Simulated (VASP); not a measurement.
# TiCo under strain, part 2 of 7

Aim: follow the pressure of TiCo through compression, expansion and shear. All runs use PBEsol. Left out of this account: 1 further run (self-consistent run: a reference on another mesh). The start is a computed cell from the Materials Project.

VASP 6.6.1; PBEsol, spin-polarised from a ferromagnetic start; plane waves and PAW (Ti_sv, Co).

Still holding for the runs below: The magnetic state follows from one typed start and may not be the lowest.

So far, pressure (GPa): step 2 (bands, cell as listed) -8.56.

## 3. Bands, volume times 1.04

The cell is expanded evenly, with fractional positions held.

INCAR

```
SYSTEM = TiCo
PREC = Accurate
ENCUT = 400
EDIFF = 1E-06
NELM = 100
ISMEAR = -1
SIGMA = 0.05
LREAL = .FALSE.
ALGO = Normal
GGA = PS
NBANDS = 25
ISPIN = 2
MAGMOM = 1 2
LASPH = .TRUE.
LMAXMIX = 4
LORBIT = 11
LWAVE = .FALSE.
LCHARG = .FALSE.
KPAR = 2
```

POSCAR

```
TiCo
1.0
    3.0254064304      0.0000000000      0.0000000000
    0.0000000000      3.0254064304      0.0000000000
    0.0000000000      0.0000000000      3.0254064304
Ti Co
1 1
Direct
    0.0000000000      0.0000000000      0.0000000000
    0.5000000000      0.5000000000      0.5000000000
```

KPOINTS

```
Automatic mesh
0
Gamma
13 13 13
0 0 0
```

KPOINTS_OPT

```
Line mode
16
Line-mode
Reciprocal
  0.00000000   0.00000000   0.00000000 GAMMA
  0.00000000   0.50000000   0.00000000 X

  0.00000000   0.50000000   0.00000000 X
  0.50000000   0.50000000   0.00000000 M

  0.50000000   0.50000000   0.00000000 M
  0.00000000   0.00000000   0.00000000 GAMMA

  0.00000000   0.00000000   0.00000000 GAMMA
  0.50000000   0.50000000   0.50000000 R

  0.50000000   0.50000000   0.50000000 R
  0.00000000   0.50000000   0.00000000 X

  0.50000000   0.50000000   0.00000000 M
  0.50000000   0.50000000   0.50000000 R
```

PAW data sets: Ti_sv and Co (PBE family, release 64).

On the command line:

```
mpirun -np 2 vasp_std
```

The program printed:

```text
[banner, memory and clock lines left out]
running    2 mpi-ranks, on    1 nodes
 distrk:  each k-point on    1 cores,    2 groups
 distr:  one band on    1 cores,    1 groups

 POSCAR found type information on POSCAR TiCo
 POSCAR found :  2 types and       2 ions
 [... a notice as in an earlier step ...]

 LDA part: xc-table for (Slater+PW92), standard interpolation
 POSCAR, INCAR and KPOINTS ok, starting setup
 FFT: planning ... GRIDC
 FFT: planning ... GRID_SOFT
 FFT: planning ... GRID
 WAVECAR not read
 entering main loop
       N       E                     dE             d eps       ncg     rms          rms(c)
DAV:   1     0.147892906510E+03    0.14789E+03   -0.79066E+03  8721   0.900E+02
DAV:   2    -0.986542563455E+01   -0.15776E+03   -0.14867E+03  8646   0.246E+02
DAV:   3    -0.188873555815E+02   -0.90219E+01   -0.88659E+01  9843   0.645E+01
DAV:   4    -0.191274473629E+02   -0.24009E+00   -0.23956E+00  9467   0.998E+00
DAV:   5    -0.191349951283E+02   -0.75478E-02   -0.75468E-02  9616   0.168E+00    0.157E+01
DAV:   6    -0.184238452076E+02    0.71115E+00   -0.10826E+01  9949   0.414E+01    0.131E+01
DAV:   7    -0.185065063793E+02   -0.82661E-01   -0.19178E+01 10285   0.331E+01    0.178E+01
DAV:   8    -0.168144249972E+02    0.16921E+01   -0.94405E+00 10488   0.196E+01    0.251E+00
DAV:   9    -0.167760923445E+02    0.38333E-01   -0.25941E-01 11781   0.353E+00    0.166E+00
DAV:  10    -0.167825290373E+02   -0.64367E-02   -0.24556E-02  9646   0.123E+00    0.131E+00
DAV:  11    -0.167896973982E+02   -0.71684E-02   -0.24047E-02  9720   0.125E+00    0.958E-01
DAV:  12    -0.168001083797E+02   -0.10411E-01   -0.50462E-02 10651   0.167E+00    0.591E-01
DAV:  13    -0.168004036414E+02   -0.29526E-03   -0.61599E-03 11342   0.566E-01    0.286E-01
DAV:  14    -0.167999647639E+02    0.43888E-03   -0.10043E-03 12232   0.222E-01    0.916E-02
DAV:  15    -0.167999621431E+02    0.26207E-05   -0.90722E-05 11065   0.701E-02    0.509E-02
DAV:  16    -0.167999533504E+02    0.87928E-05   -0.37944E-05 11364   0.315E-02    0.141E-02
DAV:  17    -0.167999535089E+02   -0.15850E-06   -0.22175E-05 10639   0.321E-02    0.639E-03
DAV:  18    -0.167999543124E+02   -0.80354E-06   -0.30575E-06  5363   0.150E-02
   1 F= -.16799954E+02 E0= -.16792811E+02  d E =-.142862E-01  mag=     0.8533
 Start KPOINTS_OPT (optional k-point list driver)
k-point batch [1-84\96]
       N       E                     dE             ncg
DAV:   1     0.670613043229E+03   -0.45006E+05     8681
DAV:   2    -0.121958940280E+05   -0.12867E+05     8766
DAV:   3    -0.129631853134E+05   -0.76729E+03     9875
DAV:   4    -0.129817228564E+05   -0.18538E+02     9545
DAV:   5    -0.129822574525E+05   -0.53460E+00     9828
DAV:   6    -0.129822795402E+05   -0.22088E-01    10912
DAV:   7    -0.129822805386E+05   -0.99834E-03    10102
DAV:   8    -0.129822805878E+05   -0.49273E-04     8778
DAV:   9    -0.129822805889E+05   -0.10363E-05     5851
DAV:  10    -0.129822805890E+05   -0.17240E-06     4916
k-point batch [85-96\96]
       N       E                     dE             ncg
DAV:   1     0.443452748519E+05   -0.10790E+05     1240
DAV:   2     0.425230498887E+05   -0.18222E+04     1216
DAV:   3     0.424291493920E+05   -0.93900E+02     1427
DAV:   4     0.424274036550E+05   -0.17457E+01     1489
DAV:   5     0.424273622062E+05   -0.41449E-01     1471
DAV:   6     0.424273601299E+05   -0.20763E-02     1745
DAV:   7     0.424273600811E+05   -0.48819E-04     1441
DAV:   8     0.424273600790E+05   -0.21228E-05     1142
DAV:   9     0.424273600789E+05   -0.34517E-07      991
```

Elapsed: 49 s, on 2 MPI ranks of Intel Xeon Platinum 8259CL at 2.50GHz (Skylake/Cascade Lake), shared host; peak memory 0.4 GiB.

OUTCAR, selected parts (step 3):

```text
  LATTYP: Found a simple cubic cell.
 ALAT       =     3.0254064304

The static configuration has the point symmetry O_h .

 Found     84 irreducible k-points:

   ENCUT  =  400.0 eV  29.40 Ry    5.42 a.u.   4.93  4.93  4.93*2*pi/ulx,y,z

   NELECT =      21.0000    total number of electrons

 E-fermi :   9.2617

 spin component 1
 k-point     1 :       0.0000    0.0000    0.0000
  band No.  band energies     occupation
    ...
      6       5.3074      1.00000
      7       5.3074      1.00000
      8       7.4722      1.00000
      9       7.4722      1.00000
     10       7.4722      1.00000
     11       9.7328      0.00008
     12       9.7328      0.00008
     13      11.8336      0.00000
     14      11.8336      0.00000
     15      11.8336      0.00000
    ...

 k-point     2 :       0.0769    0.0000    0.0000
  band No.  band energies     occupation
    ...
      6       5.3514      1.00000
      7       5.3552      1.00000
      8       7.4637      1.00000
      9       7.4637      1.00000
     10       7.4897      1.00000
     11       9.6857      0.00021
     12       9.7519      0.00006
     13      11.6840      0.00000
     14      11.6840      0.00000
     15      11.8122      0.00000
    ...

 k-point     3 :       0.1538    0.0000    0.0000
  band No.  band energies     occupation
    ...
      6       5.4791      1.00000
      7       5.4854      1.00000
      8       7.4411      1.00000
      9       7.4411      1.00000
     10       7.5391      1.00000
     11       9.5488      0.00320
     12       9.7883      0.00003
     13      11.3112      0.00000
     14      11.3112      0.00000
     15      11.7519      0.00000
    ...

 k-point     4 :       0.2308    0.0000    0.0000
  band No.  band energies     occupation
    ...
      6       5.6594      1.00000
      7       5.6774      1.00000
      8       7.4121      1.00000
      9       7.4121      1.00000
     10       7.6110      1.00000
     11       9.3362      0.18390
     12       9.7692      0.00004
     13      10.8586      0.00000
     14      10.8586      0.00000
     15      11.6642      0.00000
    ...

  Total       -2.3872709     -2.3872709     -2.3872709     -0.0000000      0.0000000      0.0000000
  in kB     -138.1214443   -138.1214443   -138.1214443     -0.0000000      0.0000000      0.0000000
  external PRESSURE =    -138.1214443 kB  Pullay stress =       0.0000000 kB

  energy-cutoff  :      400.00
  volume of cell :       27.69
      direct lattice vectors                 reciprocal lattice vectors
     3.025406430  0.000000000  0.000000000     0.330534103  0.000000000  0.000000000
     0.000000000  3.025406430  0.000000000     0.000000000  0.330534103  0.000000000
     0.000000000  0.000000000  3.025406430     0.000000000  0.000000000  0.330534103

 POSITION                                       TOTAL-FORCE (eV/Angst)
 -----------------------------------------------------------------------------------
      0.00000      0.00000      0.00000         0.000000      0.000000      0.000000
      1.51270      1.51270      1.51270         0.000000      0.000000      0.000000
 -----------------------------------------------------------------------------------
    total drift:                               -0.000000      0.000000      0.000000

  FREE ENERGIE OF THE ION-ELECTRON SYSTEM (eV)
  ---------------------------------------------------
  free  energy   TOTEN  =       -16.7999543124 eV

  energy  without entropy=      -16.7856680729  energy(sigma->0) =      -16.79281119

 total charge
# of ion       s       p       d       tot
------------------------------------------
    1        2.237   6.168   1.824  10.230
    2        0.511   0.435   7.277   8.223
--------------------------------------------------
tot          2.748   6.604   9.101  18.453

 magnetization (x)
# of ion       s       p       d       tot
------------------------------------------
    1       -0.003  -0.012  -0.034  -0.049
    2        0.027  -0.003   0.926   0.950
--------------------------------------------------
tot          0.025  -0.015   0.891   0.901

[... 4 parts as in an earlier step ...]

[... 10 further parts left out ...]
```

Numbers from this step:

```
SCF cycles                                        : 18
free energy (TOTEN)                               : -16.80 eV
energy at zero smearing                           : -16.79 eV
Fermi energy                                      : 9.262 eV
pressure                                          : -13.81 GPa
moment of the cell, from the last line of the log : 0.8533 μB
```

Spin moment in the PAW sphere by atom:

| atom | spin moment in the PAW sphere (μB) |
| --- | --- |
| Ti1 | -0.049 |
| Co2 | 0.950 |

Spin up. The electronic bands at the labelled points (eV, zero at the Fermi level; # counts the bands kept):

| point | #4 | #5 | #6 | #7 | #8 | #9 | #10 | #11 |
| --- | --- | --- | --- | --- | --- | --- | --- | --- |
| Γ | -1.79 | -1.79 | -1.79 | 0.47 | 0.47 | 2.57 | 2.57 | 2.57 |
| 0.47 of the way | -1.85 | -1.85 | -1.65 | 0.07 | 0.50 | 1.58 | 1.58 | 2.40 |
| X | -1.90 | -1.90 | -1.46 | -0.63 | -0.62 | 0.67 | 0.67 | 2.17 |
| 0.53 of the way | -2.30 | -2.20 | -1.23 | -0.90 | 0.50 | 1.07 | 1.70 | 2.28 |
| M | -2.59 | -1.43 | -0.75 | 0.58 | 0.58 | 1.06 | 2.35 | 2.35 |
| 0.47 of the way | -2.23 | -2.07 | -1.80 | 0.18 | 0.57 | 0.68 | 1.44 | 2.41 |
| Γ | -1.79 | -1.79 | -1.79 | 0.47 | 0.47 | 2.57 | 2.57 | 2.57 |
| 0.47 of the way | -2.31 | -2.31 | -2.24 | 0.47 | 0.47 | 1.49 | 1.49 | 1.55 |
| R | -1.96 | -1.96 | -1.96 | -1.40 | -1.40 | 3.06 | 3.06 | 6.57 |
| 0.53 of the way | -2.52 | -2.29 | -1.45 | -0.93 | 0.14 | 1.01 | 2.24 | 3.27 |
| X | -1.90 | -1.90 | -1.46 | -0.63 | -0.62 | 0.67 | 0.67 | 2.17 |
| jump to M | -2.59 | -1.43 | -0.75 | 0.58 | 0.58 | 1.06 | 2.35 | 2.35 |
| 0.53 of the way | -2.69 | -1.42 | -1.14 | -1.14 | -0.84 | 1.90 | 3.03 | 5.06 |
| R | -1.96 | -1.96 | -1.96 | -1.40 | -1.40 | 3.06 | 3.06 | 6.57 |

Of the projections kept (Ti, Co), the largest for each band there; the rest of the weight can lie on other orbitals:

| point | #4 | #5 | #6 | #7 | #8 | #9 | #10 | #11 |
| --- | --- | --- | --- | --- | --- | --- | --- | --- |
| Γ | Co 0.91 | Co 0.91 | Co 0.91 | Ti 0.65 | Ti 0.65 | Ti 0.89 | Ti 0.89 | Ti 0.89 |
| X | Co 0.99 | Co 0.99 | Co 1.00 | Ti 1.00 | Co 0.95 | Ti 0.94 | Ti 0.94 | Ti 1.00 |
| M | Co 0.82 | Co 1.00 | Co 0.76 | Co 0.60 | Co 0.60 | Ti 0.68 | Ti 0.76 | Ti 0.76 |
| Γ | Co 0.91 | Co 0.91 | Co 0.91 | Ti 0.65 | Ti 0.65 | Ti 0.89 | Ti 0.89 | Ti 0.89 |
| R | Ti 0.77 | Ti 0.77 | Ti 0.77 | Co 1.00 | Co 1.00 | Ti 1.00 | Ti 1.00 | Co 1.00 |
| X | Co 0.99 | Co 0.99 | Co 1.00 | Ti 1.00 | Co 0.95 | Ti 0.94 | Ti 0.94 | Ti 1.00 |

Spin down. Electronic bands along the path, in eV, zero at the Fermi level; # counts the bands kept:

| point | #3 | #4 | #5 | #6 | #7 | #8 | #9 | #10 |
| --- | --- | --- | --- | --- | --- | --- | --- | --- |
| Γ | -3.32 | -1.19 | -1.19 | -1.19 | 0.98 | 0.98 | 2.65 | 2.65 |
| 0.47 of the way | -2.84 | -1.24 | -1.24 | -1.01 | 0.44 | 1.09 | 1.62 | 1.62 |
| X | -1.76 | -1.26 | -1.26 | -0.76 | -0.73 | 0.52 | 0.65 | 0.65 |
| 0.53 of the way | -1.76 | -1.69 | -1.48 | -1.05 | 0.19 | 0.59 | 1.35 | 1.86 |
| M | -2.12 | -2.12 | -0.02 | 0.26 | 0.57 | 0.57 | 1.24 | 2.54 |
| 0.47 of the way | -2.13 | -1.70 | -1.42 | -1.18 | 0.62 | 0.72 | 1.05 | 1.47 |
| Γ | -3.32 | -1.19 | -1.19 | -1.19 | 0.98 | 0.98 | 2.65 | 2.65 |
| 0.47 of the way | -2.26 | -1.77 | -1.77 | -1.74 | 0.93 | 0.93 | 1.59 | 1.59 |
| R | -2.16 | -1.97 | -1.97 | -1.97 | 0.01 | 0.01 | 2.99 | 2.99 |
| 0.53 of the way | -2.04 | -2.02 | -1.73 | -1.34 | 0.23 | 0.61 | 1.07 | 2.33 |
| X | -1.76 | -1.26 | -1.26 | -0.76 | -0.73 | 0.52 | 0.65 | 0.65 |
| jump to M | -2.12 | -2.12 | -0.02 | 0.26 | 0.57 | 0.57 | 1.24 | 2.54 |
| 0.53 of the way | -2.23 | -2.23 | -1.07 | -1.07 | -0.01 | 0.24 | 1.96 | 2.96 |
| R | -2.16 | -1.97 | -1.97 | -1.97 | 0.01 | 0.01 | 2.99 | 2.99 |

Of the projections kept (Ti, Co), the largest for each band there; the rest of the weight can lie on other orbitals:

| point | #3 | #4 | #5 | #6 | #7 | #8 | #9 | #10 |
| --- | --- | --- | --- | --- | --- | --- | --- | --- |
| Γ | Co 0.63 | Co 0.88 | Co 0.88 | Co 0.88 | Ti 0.53 | Ti 0.53 | Ti 0.85 | Ti 0.85 |
| X | Co 1.00 | Co 0.99 | Co 0.99 | Co 1.00 | Ti 1.00 | Co 0.97 | Ti 0.94 | Ti 0.94 |
| M | Co 0.77 | Co 0.77 | Co 1.00 | Co 0.82 | Co 0.59 | Co 0.59 | Ti 0.63 | Ti 0.70 |
| Γ | Co 0.63 | Co 0.88 | Co 0.88 | Co 0.88 | Ti 0.53 | Ti 0.53 | Ti 0.85 | Ti 0.85 |
| R | Co 0.94 | Ti 0.77 | Ti 0.77 | Ti 0.77 | Co 1.00 | Co 1.00 | Ti 1.00 | Ti 1.00 |
| X | Co 1.00 | Co 0.99 | Co 0.99 | Co 1.00 | Ti 1.00 | Co 0.97 | Ti 0.94 | Ti 0.94 |

 The pressure is -13.81 GPa.

For the pressure, step 2 gave -8.56 GPa; this run, with cell volume +4.0 %, gives -13.8 GPa.

(Continued in part 3 of 7.)

[Lines on the potential files, build, host, timing and source positions are cut from VASP's logs without a mark.]

[Logs are printed without paths, hosts, clocks, repeated set-up lines and the standing remarks that a program may print on its own settings, such as how far it seeks lower states.]

[Hosts, paths, dates, database ids (printed as entryN), source tags and the programs' standing remarks are cut or masked in the printed files.]

[A measured line is paired with the nearest computed mode of its activity, which favours agreement.]

[In band tables of VASP the shares of atoms and orbitals are scaled to a sum of 1 inside the atoms' spheres.]
